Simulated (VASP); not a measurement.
# LuBr3 (Fm-3m) in VASP: notebook

Runs on LuBr3. Level: PBE. Tasks: single point, relaxation of cell and atoms.

Everything below comes from runs of VASP 6.6.1. Logs are shortened: lines on timing, memory, paths and dates and some standing lists are left out, and cuts for length are marked.

### 1 The cell of the first run

It takes space group Fm-3m (No. 225, cubic). The conventional cell has a = 7.335 Å, b = 7.335 Å, c = 7.335 Å, α = 90.00°, β = 90.00°, γ = 90.00°. Around Lu (site symmetry m-3m) lie 8 Br at 3.18 Å. Br (site symmetry -43m) has 4 Lu at 3.18 Å and 4 Br at 3.18 Å as nearest neighbours. Around Br (site symmetry m-3m) lie 8 Br at 3.18 Å.

The cell was built by a generator and needn't be a form met in nature.

### 2 Single point, PBE (species swapped into the V3Ru type (Fm-3m, No. 225))

The input, INCAR:

```
SYSTEM = LuBr3
ALGO     = Normal         ! electronic algorithm
EDIFF    = 1E-7           ! SCF threshold, eV
ENCUT    = 520            ! plane-wave cutoff, eV
GGA      = PE             ! functional
ISIF     = 2              ! what is computed and relaxed
ISMEAR   = 0              ! smearing method
LASPH    = .True.         ! aspherical terms in the spheres
LCHARG   = .True.         ! write CHGCAR
LELF     = .True.         ! ELF
LREAL    = .False.        ! projectors in reciprocal space
LVHAR    = .True.       
LWAVE    = .False.        ! write WAVECAR
NBANDS   = 31             ! bands
NELM     = 100            ! most SCF steps
PREC     = Accurate       ! precision mode
SIGMA    = 0.1            ! smearing width, eV
```

The input, KPOINTS:

```
k-points
0
Gamma
  4 4 4
  0 0 0
```

The input, POSCAR:

```
LuBr3
1.0
    0.0000000000      3.6676454733      3.6676454733
    3.6676454733      0.0000000000      3.6676454733
    3.6676454733      3.6676454733      0.0000000000
Lu Br
1 3
Direct
    0.0000000000      0.0000000000      0.0000000000
    0.2500000000      0.2500000000      0.2500000000
    0.7500000000      0.7500000000      0.7500000000
    0.5000000000      0.5000000000      0.5000000000
```

Potentials or basis: VASP PAW PBE potentials, release 64 (Lu, Br).

The run is started by

```bash
$ cat potpaw_PBE.64/Lu/POTCAR potpaw_PBE.64/Br/POTCAR > POTCAR
$ mpirun -np 1 vasp_std > vasp.out
```

OUTCAR:

```text
SYSTEM = LuBr3
   EDIFF = 1E-7
   ENCUT = 520
   GGA = PE
   ISIF = 2
   ISMEAR = 0
   LASPH = .True.
   LREAL = .False.
   NELM = 100
   PREC = Accurate

 ion  position               nearest neighbor table
   1  0.000  0.000  0.000-   3 3.18   3 3.18   3 3.18   2 3.18   2 3.18   2 3.18   3 3.18   2 3.18

   2  0.250  0.250  0.250-   1 3.18   1 3.18   1 3.18   1 3.18
   3  0.750  0.750  0.750-   1 3.18   1 3.18   1 3.18   1 3.18
   4  0.500  0.500  0.500-

  LATTYP: Found a face centered cubic cell.
 ALAT       =     7.3352909466

  Lattice vectors:

 A1 = (   0.0000000000,   3.6676454733,   3.6676454733)
 A2 = (   3.6676454733,   0.0000000000,   3.6676454733)
 A3 = (   3.6676454733,   3.6676454733,   0.0000000000)

Analysis of symmetry for initial positions (statically):
=====================================================================
 Subroutine PRICEL returns:
 Original cell was already a primitive cell.

 Routine SETGRP: Setting up the symmetry group for a
 face centered cubic supercell.

 Subroutine GETGRP returns: Found 48 space group operations
 (whereof 48 operations were pure point group operations)
 out of a pool of 48 trial point group operations.

The static configuration has the point symmetry O_h .

Analysis of symmetry for dynamics (positions and initial velocities):
=====================================================================
 Subroutine PRICEL returns:
 Original cell was already a primitive cell.

 Routine SETGRP: Setting up the symmetry group for a
 face centered cubic supercell.

 Subroutine GETGRP returns: Found 48 space group operations
 (whereof 48 operations were pure point group operations)
 out of a pool of 48 trial point group operations.

The dynamic configuration has the point symmetry O_h .

 Subroutine INISYM returns: Found 48 space group operations
 (whereof 48 operations are pure point group operations),
 and found     1 'primitive' translations

----------------------------------------------------------------------------------------

                                     Primitive cell

  volume of cell :      98.6716

  direct lattice vectors                    reciprocal lattice vectors
     0.000000000  3.667645473  3.667645473    -0.136327244  0.136327244  0.136327244
     3.667645473  0.000000000  3.667645473     0.136327244 -0.136327244  0.136327244
     3.667645473  3.667645473  0.000000000     0.136327244  0.136327244 -0.136327244

  length of vectors
     5.186833970  5.186833970  5.186833970     0.236125713  0.236125713  0.236125713

  position of ions in fractional coordinates (direct lattice)
     0.000000000  0.000000000  0.000000000
     0.250000000  0.250000000  0.250000000
     0.750000000  0.750000000  0.750000000
     0.500000000  0.500000000  0.500000000

  ion indices of the primitive-cell ions
   primitive index   ion index
                 1           1
                 2           2
                 3           3
                 4           4

----------------------------------------------------------------------------------------

 KPOINTS: k-points

Automatic generation of k-mesh.
 Grid dimensions read from file:
 generate k-points for:    4    4    4

 Generating k-lattice:

  Cartesian coordinates                     Fractional coordinates (reciprocal lattice)
    -0.034081811  0.034081811  0.034081811     0.250000000  0.000000000  0.000000000
     0.034081811 -0.034081811  0.034081811     0.000000000  0.250000000  0.000000000
     0.034081811  0.034081811 -0.034081811     0.000000000  0.000000000  0.250000000

  Length of vectors
     0.059031428  0.059031428  0.059031428

  Shift w.r.t. Gamma in fractional coordinates (k-lattice)
     0.000000000  0.000000000  0.000000000

 Subroutine IBZKPT returns following result:
 ===========================================

 Found      8 irreducible k-points:

 Following reciprocal coordinates:
            Coordinates               Weight
  0.000000  0.000000  0.000000      1.000000
  0.250000  0.000000  0.000000      8.000000
  0.500000  0.000000  0.000000      4.000000
  0.250000  0.250000  0.000000      6.000000
  0.500000  0.250000  0.000000     24.000000
 -0.250000  0.250000  0.000000     12.000000
  0.500000  0.500000  0.000000      3.000000
 -0.250000  0.500000  0.250000      6.000000
   k-points           NKPTS =      8   k-points in BZ     NKDIM =      8   number of bands    NBANDS=     31
   number of dos      NEDOS =    301   number of ions     NIONS =      4
   total plane-waves  NPLWV =  64000
   dimension x,y,z NGX =    40 NGY =   40 NGZ =   40
   dimension x,y,z NGXF=    80 NGYF=   80 NGZF=   80
   ions per type =               1   3
   NGX,Y,Z   is equivalent  to a cutoff of  12.82, 12.82, 12.82 a.u.
   NGXF,Y,Z  is equivalent  to a cutoff of  25.64, 25.64, 25.64 a.u.
 SYSTEM =  LuBr3
   PREC   = accura    normal or accurate (medium, high low for compatibility)
   ISTART =      0    job   : 0-new  1-cont  2-samecut
   ICHARG =      2    charge: 1-file 2-atom 10-const
   ISPIN  =      1    spin polarized calculation?
   LNONCOLLINEAR =      F non collinear calculations
   LSORBIT =      F    spin-orbit coupling
   LASPH  =      T    aspherical Exc in radial PAW
   ENCUT  =  520.0 eV  38.22 Ry    6.18 a.u.   9.64  9.64  9.64*2*pi/ulx,y,z
   NELM   =    100;   NELMIN=  2; NELMDL= -5     # of ELM steps
   EDIFF  = 0.1E-06   stopping-criterion for ELM
   LREAL  =      F    real-space projection
   EDIFFG = 0.1E-05   stopping-criterion for IOM
   NSW    =      0    number of steps for IOM
   IBRION =     -1    ionic relax: 0-MD 1-quasi-New 2-CG
   NFREE  =      0    steps in history (QN), initial steepest desc. (CG)
   ISIF   =      2    stress and relaxation
   ISYM   =      2    0-nonsym 1-usesym 2-fastsym
   POTIM  = 0.5000    time-step for ionic-motion
   TEBEG  =    0.0;   TEEND  =   0.0 temperature during run
   PSTRESS=    0.0 pullay stress
   NELECT =      46.0000    total number of electrons
   NUPDOWN=      -1.0000    fix difference up-down
   EMIN   =  10.00;   EMAX   =-10.00  energy-range for DOS
   EFERMI =   0.00;   METHOD = LEGACY
   ISMEAR =     0;   SIGMA  =   0.10  broadening in eV -4-tet -1-fermi 0-gaus
   EFERMI_NEDOS =   21; number of points for ismear=-14 and -15
   IALGO  =     38    algorithm
   IMIX   =      4    mixing-type and parameters
     AMIX     =   0.40;   BMIX     =  1.00
     AMIX_MAG =   1.60;   BMIX_MAG =  1.00
  volume/ion in A,a.u.               =      24.67       166.47
  Fermi-wavevector in a.u.,A,eV,Ry     =   1.269395  2.398809 21.923931  1.611363
  Thomas-Fermi vector in A             =   2.402438
   LORBIT       =      0    0 simple, 1 ext, 2 COOP (PROOUT), +10 PAW based schemes
   GGA     = PE    functional components
   LHFCALC =     F    Hartree Fock is set to
   AEXX    =    0.0000 exact exchange contribution
   IVDW    =     0    specifies the selected vdW correction
   LEPSILON=     F    determine dielectric tensor
   LRPA    =     F    only Hartree local field effects (RPA)
 non-spin polarized calculation
 Gauss-broadening in eV      SIGMA  =   0.10
  energy-cutoff  :      520.00
  volume of cell :       98.67
 maximum number of plane-waves:      2698
 NGX is ok and might be reduce to    40
   NGX = 19   NGY = 19   NGZ = 19

 number of electron      45.9999994 magnetization

 Free energy of the ion-electron system (eV)
  ---------------------------------------------------
  ext. energy  EPLUGINS =         0.00000000
  ---------------------------------------------------
  free energy    TOTEN  =       -13.67843584 eV

  energy without entropy =      -13.67843584  energy(sigma->0) =      -13.67843584

 E-fermi :   3.6725     XC(G=0): -10.0383

 val. band max:        3.0801475506   @ k =   0.5000   0.5000   0.0000
 cond. band min:       4.8647108733   @ k =   0.0000   0.0000   0.0000
 fundamental gap:      1.7845633227
 Fermi energy:         3.6725189462

 k-point     1 :       0.0000    0.0000    0.0000
  band No.  band energies     occupation
      1     -54.3758      2.00000
      2     -24.9285      2.00000
      3     -24.9285      2.00000
      4     -24.9285      2.00000
      5     -12.4964      2.00000
      6     -11.1363      2.00000
[... 23 lines left out ...]
     30      10.7009      0.00000
     31      10.7009      0.00000

 k-point     2 :       0.2500    0.0000    0.0000
  band No.  band energies     occupation
      1     -54.3758      2.00000
      2     -24.9318      2.00000
      3     -24.9289      2.00000
      4     -24.9289      2.00000
      5     -12.2461      2.00000
      6     -11.2760      2.00000
[... 23 lines left out ...]
     30       9.9606      0.00000
     31       9.9606      0.00000

 k-point     3 :       0.5000    0.0000    0.0000
  band No.  band energies     occupation
      1     -54.3758      2.00000
      2     -24.9352      2.00000
      3     -24.9293      2.00000
      4     -24.9293      2.00000
      5     -11.7575      2.00000
      6     -11.6286      2.00000
[... 23 lines left out ...]
     30       9.3469      0.00000
     31       9.3469      0.00000

 k-point     4 :       0.2500    0.2500    0.0000
  band No.  band energies     occupation
      1     -54.3758      2.00000
      2     -24.9320      2.00000
      3     -24.9295      2.00000
      4     -24.9295      2.00000
      5     -12.1689      2.00000
      6     -11.2903      2.00000
[... 23 lines left out ...]
     30       8.3009      0.00000
     31      10.9112      0.00000

 k-point     5 :       0.5000    0.2500    0.0000
  band No.  band energies     occupation
      1     -54.3758      2.00000
      2     -24.9342      2.00000
      3     -24.9310      2.00000
      4     -24.9299      2.00000
      5     -11.7637      2.00000
      6     -11.4931      2.00000
[... 23 lines left out ...]
     30       9.8332      0.00000
     31      10.6307      0.00000

 k-point     6 :      -0.2500    0.2500    0.0000
  band No.  band energies     occupation
      1     -54.3758      2.00000
      2     -24.9332      2.00000
      3     -24.9312      2.00000
      4     -24.9293      2.00000
      5     -11.9111      2.00000
      6     -11.4329      2.00000
[... 23 lines left out ...]
     30       9.6013      0.00000
     31      10.5923      0.00000

 k-point     7 :       0.5000    0.5000    0.0000
  band No.  band energies     occupation
      1     -54.3758      2.00000
      2     -24.9355      2.00000
      3     -24.9305      2.00000
      4     -24.9305      2.00000
      5     -11.6887      2.00000
      6     -11.4336      2.00000
[... 23 lines left out ...]
     30      10.2978      0.00000
     31      10.4041      0.00000

 k-point     8 :      -0.2500    0.5000    0.2500
  band No.  band energies     occupation
      1     -54.3758      2.00000
      2     -24.9330      2.00000
      3     -24.9330      2.00000
      4     -24.9305      2.00000
      5     -11.5657      2.00000
      6     -11.5657      2.00000
[... 23 lines left out ...]
     30      10.1108      0.00000
     31      10.1108      0.00000

------------------------ aborting loop because EDIFF is reached ----------------------------------------

  FORCE on cell =-STRESS in cart. coord.  units (eV):
  Direction    XX          YY          ZZ          XY          YZ          ZX
  --------------------------------------------------------------------------------------
  -------------------------------------------------------------------------------------
  Total       -0.0719062     -0.0719062     -0.0719062     -0.0000000      0.0000000     -0.0000000
  in kB       -1.1675755     -1.1675755     -1.1675755     -0.0000000      0.0000000     -0.0000000
  external PRESSURE =      -1.1675755 kB  Pullay stress =       0.0000000 kB

 VOLUME and BASIS-vectors are now :
 -----------------------------------------------------------------------------
  energy-cutoff  :      520.00
  volume of cell :       98.67
      direct lattice vectors                 reciprocal lattice vectors
     0.000000000  3.667645473  3.667645473    -0.136327244  0.136327244  0.136327244
     3.667645473  0.000000000  3.667645473     0.136327244 -0.136327244  0.136327244
     3.667645473  3.667645473  0.000000000     0.136327244  0.136327244 -0.136327244

 POSITION                                       TOTAL-FORCE (eV/Angst)
 -----------------------------------------------------------------------------------
      0.00000      0.00000      0.00000         0.000000      0.000000      0.000000
      1.83382      1.83382      1.83382         0.000000      0.000000      0.000000
      5.50147      5.50147      5.50147        -0.000000     -0.000000     -0.000000
      3.66765      3.66765      3.66765         0.000000      0.000000      0.000000
 -----------------------------------------------------------------------------------
    total drift:                               -0.000000      0.000000      0.000000

  FREE ENERGIE OF THE ION-ELECTRON SYSTEM (eV)
  ---------------------------------------------------
  free  energy   TOTEN  =       -13.6784358391 eV

  energy  without entropy=      -13.6784358391  energy(sigma->0) =      -13.67843584
```

It took 48 s on 1 thread of Intel Xeon Platinum 8488C (Sapphire Rapids), shared host; peak memory 0.24 GiB.

Results:

| Item | Value |
| --- | --- |
| Free energy | -13.6784 eV |
| Pressure | -0.1 GPa |
| Band gap on the k mesh | 1.78 eV, indirect (least direct gap 1.81 eV) |

Caveat: spin-orbit coupling is left out, which moves the levels of the heavy elements.

### 3 Relaxation of cell and atoms, PBE (species swapped into the V3Ru type (Fm-3m, No. 225))

The input, INCAR:

```
PREC = Accurate
ENCUT = 600
EDIFF = 1E-6
ISMEAR = 0
SIGMA = 0.1
LREAL = False
LASPH = True
NELM = 100
ALGO = Normal
ISIF = 3
LWAVE = False
LCHARG = False
GGA = PE
IBRION = 2
NSW = 90
EDIFFG = -0.04
```

The input, KPOINTS:

```
Automatic mesh
0
Gamma
  4 4 4
```

The input, POSCAR:

```
LuBr3
1.0
    0.0000000000      3.9294347000      3.9294347000
    3.9294347000      0.0000000000      3.9294347000
    3.9294347000      3.9294347000      0.0000000000
Lu Br
1 3
Direct
    0.0000000000      0.0000000000      0.0000000000
    0.2500000000      0.2500000000      0.2500000000
    0.7500000000      0.7500000000      0.7500000000
    0.5000000000      0.5000000000      0.5000000000
```

Potentials or basis: VASP PAW PBE potentials, release 64 (Lu, Br).

The run is started by

```bash
$ cat potpaw_PBE.64/Lu/POTCAR potpaw_PBE.64/Br/POTCAR > POTCAR
$ mpirun -np 1 vasp_std > vasp.out
```

Run time: 3.3 min. Hardware: 1 thread of Intel Xeon Platinum 8488C (Sapphire Rapids), shared host; peak memory 0.36 GiB.

Results (log left out):

| Item | Value |
| --- | --- |
| Free energy | -13.6795 eV |
| Relaxed volume | 24.63 Å³/atom |
| Relaxed cell | a = 5.185 Å, b = 5.185 Å, c = 5.185 Å, α = 60.00°, β = 60.00°, γ = 60.00° |
| Space group after relaxing (to 0.05 Å) | Fm-3m (No. 225) |
| Energy gained by relaxing | 150.7 meV/atom |
| Ionic steps | 3 |
| Pressure after relaxing | 0.0 GPa |
| Band gap on the k mesh | 1.79 eV, indirect (least direct gap 1.81 eV) |

Step by step:
| step | energy change (eV) | largest force (eV/Å) | pressure (GPa) | volume (Å³) |
| --- | --- | --- | --- | --- |
| 1 | 0.0000 | 0.0000 | -6.95 | 121.34 |
| 2 | -0.6004 | 0.0000 | -0.62 | 99.67 |
| 3 | -0.6027 | 0.0000 | -0.05 | 98.54 |

Final structure:
```
Lu Br
1.0
     0.00000    3.66600    3.66600
     3.66600    0.00000    3.66600
     3.66600    3.66600    0.00000
Lu Br
1 3
Direct
  0.00000 0.00000 0.00000
  0.25000 0.25000 0.25000
  0.75000 0.75000 0.75000
  0.50000 0.50000 0.50000
```

Levels at points of the mesh, in eV from the valence-band top:
| k point | band 19 | band 20 | band 21 | band 22 | band 23 | band 24 | band 25 | band 26 | band 27 |
| --- | --- | --- | --- | --- | --- | --- | --- | --- | --- |
| (0.00, 0.00, 0.00) | -2.96 | -2.96 | -0.90 | -0.90 | -0.90 | 1.79 | 1.79 | 1.79 | 4.55 |
| (0.50, 0.00, 0.00) | -3.02 | -2.59 | -0.76 | -0.76 | -0.26 | 3.01 | 3.42 | 3.42 | 4.17 |
| (0.50, 0.50, 0.00) | -2.08 | -1.68 | -1.41 | 0.00 | 0.00 | 1.81 | 2.59 | 2.70 | 3.46 |

Caveat: the volume moved by over 15 % at a fixed basis, so the end points are rough; spin-orbit coupling is left out, which moves the levels of the heavy elements. A k mesh can miss the band edges.
